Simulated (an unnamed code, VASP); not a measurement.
# Cross-check of HfO2 between VASP and the unnamed code

One calculation is typed for both programs; each brings its own data sets and cutoff. How far apart do they land?

Program: the unnamed code. Level of theory: plane waves, with VASP 6.6.1 beside it; dielectric response at LDA. Results are calculated unless marked as measured.

### Step 1. Set-up

Symmetry: P4_2/nmc, No. 137, tetragonal system. The conventional cell has a = 3.630 Å, b = 3.630 Å, c = 5.018 Å, α = 90.00°, β = 90.00°, γ = 90.00°. Nearest to Hf lie 8 O at 2.08 to 2.36 Å. O has 4 Hf at 2.08 to 2.36 Å nearest. Farther neighbours and most contacts between anions are not listed.

### Step 2. The unnamed code: dielectric response, LDA

The unnamed code runs on its default PAW (the set named soft_2) files.

The response to a field tests empty states and converges slowly with the mesh.

Input file input.yaml:

```yaml
crystal:
  lattice:
    - [3.6304441137, 0.0, 0.0]
    - [0.0, 3.6304441137, 0.0]
    - [0.0, 0.0, 5.0180935865]
  atoms:
    - { symbol: Hf, position: [0.5, 0.5, 0.5] }
    - { symbol: Hf, position: [0.0, 0.0, 0.0] }
    - { symbol: O, position: [0.0, 0.5, 0.7009118551] }
    - { symbol: O, position: [0.5, 0.0, 0.7990881449] }
    - { symbol: O, position: [0.5, 0.0, 0.2990881449] }
    - { symbol: O, position: [0.0, 0.5, 0.2009118551] }
hamiltonian:
  xc: lda
  pseudopotentials: { kind: paw }
kpoints:
  mp_grid: { grid: [10, 10, 6] }
scf:
  occupations: { method: fixed }
dielectric:
  method: response
```

Started as:

```console
dft run input.yaml --threads 4 --pin off --max-ram 9216MiB --backend cpu --events-out ev --progress --plain --runs-dir out
```

Numbers of over 12 decimals in the logs are rounded to 6 here.

The program printed:

```text
Engine: dft, aarch64-unknown-linux-gnu
Pseudopotentials: kind: paw
Pseudopotential: Hf, paw, valence charge 26, recommended cutoff 420 eV (normal), Hf.paw
Pseudopotential: O, paw, valence charge 6, recommended cutoff 420 eV (normal), O.paw
Functional definition: SPW92
  exchange = slater_x
  correlation = pw_c
Crystal: 6 atoms, lattice volume = 66.139 Å³
Basis set: ecut = 420 eV, 1281 PW (Γ), exchange–correlation on 60×60×72 points (8 copies of the dense FFT grid, shifted against one another)
Bands: 46, of which v1, the nominal top of the filled ones, is band 38 counted from 1 (37 counted from 0)
Symmetry: 16 space group operations
k-points: 192 of 600 (irreducible under 2 space group operations, time reversal used)
Non-local potential: Hf, projectors of the file, l = 0: 3, l = 1: 2, l = 2: 2, l = 3: 3
Non-local potential: O, projectors of the file, l = 0: 2, l = 1: 2, l = 2: 1
PAW form: soft (Blöchl's): semilocal exchange-correlation on the pseudo side does not see the compensation charge
PAW frozen core: Hf, regenerated for the run's functional, and the local potential with it (the file was generated under x = pbe(κ = 0.804, μ = 0.219515), c = pbe(β = 0.066725))
PAW frozen core: O, regenerated for the run's functional, and the local potential with it (the file was generated under x = pbe(κ = 0.804, μ = 0.219515), c = pbe(β = 0.066725))
PAW one-centre angular grid: Hf, 590 points (default); XC on 64 Gauss nodes
PAW one-centre angular grid: O, 110 points (default); XC on 64 Gauss nodes
Initial density: superposition of atomic densities (neutral atoms: chi_scale 0, normalization atom), corrected by the library's trained network
Initial wavefunctions: pseudopotential atomic-orbital guess
Functional: x = slater, c = lda
SCF iter   1: F=—  HF=-33185.993840 eV  |F-HF|=—  |Δ(HF+E_count)|=         —  Δρ=2.05e-2  dr2=2.47e-1  ethr=1.77e-3  ⟨swp⟩=4.1  Hψ=24637  notcnv=0  defer=812
preconditioner: auto → Resta (q_TF=auto, 2.792 Å⁻¹)  ε∞=5.6  [insulator: Δε(μ)=3.644 eV  Ē_g=18.054 eV  n_scr=28 (ndim 8)  ℏωp=38.7 eV  f_vac=0.061  ε∞_Penn≈5.6]
SCF iter   2: F=—  HF=-33185.933190 eV  |F-HF|=—  |Δ(HF+E_count)|=   6.07e-2  Δρ=5.17e-3  dr2=5.37e-3  ethr=3.25e-4  ⟨swp⟩=2.0  Hψ=14725  notcnv=0  defer=1139
SCF iter   3: F=—  HF=-33185.931697 eV  |F-HF|=—  |Δ(HF+E_count)|=   1.49e-3  Δρ=2.59e-3  dr2=1.97e-3  ethr=7.07e-6  ⟨swp⟩=2.0  Hψ=13669  notcnv=0  defer=1152
SCF iter   4: F=—  HF=-33185.931636 eV  |F-HF|=—  |Δ(HF+E_count)|=   6.12e-5  Δρ=1.26e-3  dr2=5.98e-4  ethr=2.59e-6  ⟨swp⟩=2.3  Hψ=14700  notcnv=0  defer=1118
SCF iter   5: F=—  HF=-33185.931165 eV  |F-HF|=—  |Δ(HF+E_count)|=   4.71e-4  Δρ=3.07e-4  dr2=4.33e-5  ethr=7.87e-7  ⟨swp⟩=2.0  Hψ=12747  notcnv=0  defer=726
SCF iter   6: F=—  HF=-33185.931148 eV  |F-HF|=—  |Δ(HF+E_count)|=   1.78e-5  Δρ=4.23e-5  dr2=1.12e-6  ethr=5.70e-8  ⟨swp⟩=2.0  Hψ=14024  notcnv=0  defer=726
SCF iter   7: F=—  HF=-33185.931147 eV  |F-HF|=—  |Δ(HF+E_count)|=   2.65e-7  Δρ=6.91e-6  dr2=4.86e-8  ethr=1.47e-9  ⟨swp⟩=2.0  Hψ=14520  notcnv=0  defer=726
SCF iter   8: F=—  HF=-33185.931147 eV  |F-HF|=—  |Δ(HF+E_count)|=   4.44e-9  Δρ=2.55e-6  dr2=5.36e-9  ethr=6.39e-11  ⟨swp⟩=2.3  Hψ=14626  notcnv=0  defer=726
SCF iter   9: F=—  HF=-33185.931147 eV  |F-HF|=—  |Δ(HF+E_count)|=   1.00e-9  Δρ=5.38e-7  dr2=2.03e-10  ethr=7.06e-12  ⟨swp⟩=2.1  Hψ=12769  notcnv=0  defer=726
SCF iter  10: F=-33185.931147 eV  HF=-33185.931147 eV  |F-HF|=1.46e-11  |Δ(HF+E_count)|=  2.91e-11  Δρ=1.18e-7  dr2=9.59e-12  ethr=1.00e-12  ⟨swp⟩=9.2  Hψ=29525  notcnv=0
SCF 1 converged in 10 iterations: F = -33185.931147 eV  dr2 = 9.59e-12
  greatest PAW one-centre occupation: 0.999 electrons in one spin orbital (limit 2), on the Hf atom at site 1 (counted from 0), in its partial waves of l = 3
DFPT response loops at Γ: preconditioner auto → Resta (q_TF=auto, 2.792 Å⁻¹)  ε∞=3.9 (no band partly filled); β = 1.00, the filter's whole step (`scf.mixing.beta` (0.50) is not read by the response loops at its default; to damp them type it under 1.00, their step now; it binds the ground state too); Broyden in place of MSR1
SCF converged after 10 iterations
Free energy (F): -33185.931147 eV
Harris-Foulkes:  -33185.931147 eV  (|F-HF|=1.46e-11)
Internal energy: -33185.931147 eV  (E = F + TS)
E sigma→0 (E₀):  -33185.931147 eV
Fermi energy:    14.960761 eV
--- Per-component energies (eV) ---
  E_band       = 55.336900
  E_kinetic    = 1539.406613
  E_local      = -11643.920678  (includes V_loc(G=0)·N_el)
  E_nonlocal   = -2263.331389
  E_hartree    = 5320.501922
  E_xc         = -884.722887
  E_vxc        = -905.757911  (∫ρ·V_xc dr)
  E_paw        = -13958.536292  (= ΣΔE_a)
  E_vpaw       = 2687.926226  (= ΣTr[D̂ρ^β])
  E_aug_tail   = 0.010116  (compensation charges beyond the density's cutoff)
  E_ewald      = -11300.640723
  E_core_change = 5.302171  (= ΣΔE_core)
  E_smearing   = -0.000000  (= −TS)
  E_closure    = -0.000000  (closes the sum)
  Σ components = -33185.931147   (vs F -33185.931147, Δ=0.00e0)
--- Band table (eV; the first three rows and the last of 192) ---
  k-point 0: bands = [... 34 lower, 14.4222, 14.4222, 14.4842, 14.9196, 18.9000, 19.0405, 20.0064, 20.6068, ... 4 higher]
  k-point 1: bands = [... 34 lower, 13.9690, 14.4483, 14.4483, 14.4686, 18.9933, 19.2117, 20.0763, 20.4632, ... 4 higher]
  k-point 2: bands = [... 34 lower, 13.8580, 13.8580, 14.5007, 14.5007, 19.2598, 19.6511, 20.0993, 20.2227, ... 4 higher]
  k-point 191: bands = [... 34 lower, 13.0563, 13.0563, 14.5192, 14.5192, 20.1811, 20.1811, 20.8189, 20.8189, ... 4 higher]
--- Dielectric response (ions clamped): 2 representative field directions + reference, on 192 of 600 k-points (Σ response iterations 17) ---
  k mesh reduced under 2 symmetry operations, with k and −k counted as one. Each operation leaves every solved perturbation unchanged. A smaller set is not considered because the run solves the response to a homogeneous field
  ε∞ (high-frequency dielectric tensor):
        5.507332     0.000000     0.000000
        0.000000     5.507332     0.000000
        0.000000     0.000000     4.739979
  Born effective charges Z* (e; rows j = field, columns β = displacement):
    site 0:
         5.66531   -0.00000    0.00000
         0.00000    5.66531    0.00000
        -0.00000    0.00000    4.68976
    site 1:
         5.66531   -0.00000    0.00000
         0.00000    5.66531   -0.00000
         0.00000    0.00000    4.68976
    site 2:
        -3.48161    0.00000   -0.00000
         0.00000   -2.18370    0.00000
         0.00000   -0.00000   -2.34488
    site 3:
        -3.48161    0.00000   -0.00000
         0.00000   -2.18370    0.00000
        -0.00000    0.00000   -2.34488
    site 4:
        -2.18370    0.00000   -0.00000
        -0.00000   -3.48161    0.00000
        -0.00000    0.00000   -2.34488
    site 5:
        -2.18370    0.00000   -0.00000
         0.00000   -3.48161    0.00000
        -0.00000    0.00000   -2.34488
  Z* charge neutrality: 5.383e-7 e pre-enforcement
  k-mesh period / interband length: 30.1 Å / 1.42 Å = 21.21 at k = (0.0000, 0.0000, 0.0000), direct gap 3.980 eV — 14 or more, which is no proof of convergence
```

Run time: 1.7 min. Hardware: 4 threads of Arm Neoverse V1, shared host; peak memory 2 GiB; 6.6 min of CPU time.

[end of part 1 of 2]

[Lines on the potential files, build, host, timing and source positions are cut from VASP's logs without a mark.]

[Logs are printed without paths, hosts, clocks, repeated set-up lines and the standing remarks that a program may print on its own settings, such as how far it seeks lower states.]

[Hosts, paths, dates, database ids (printed as entryN), source tags and the programs' standing remarks are cut or masked in the printed files.]
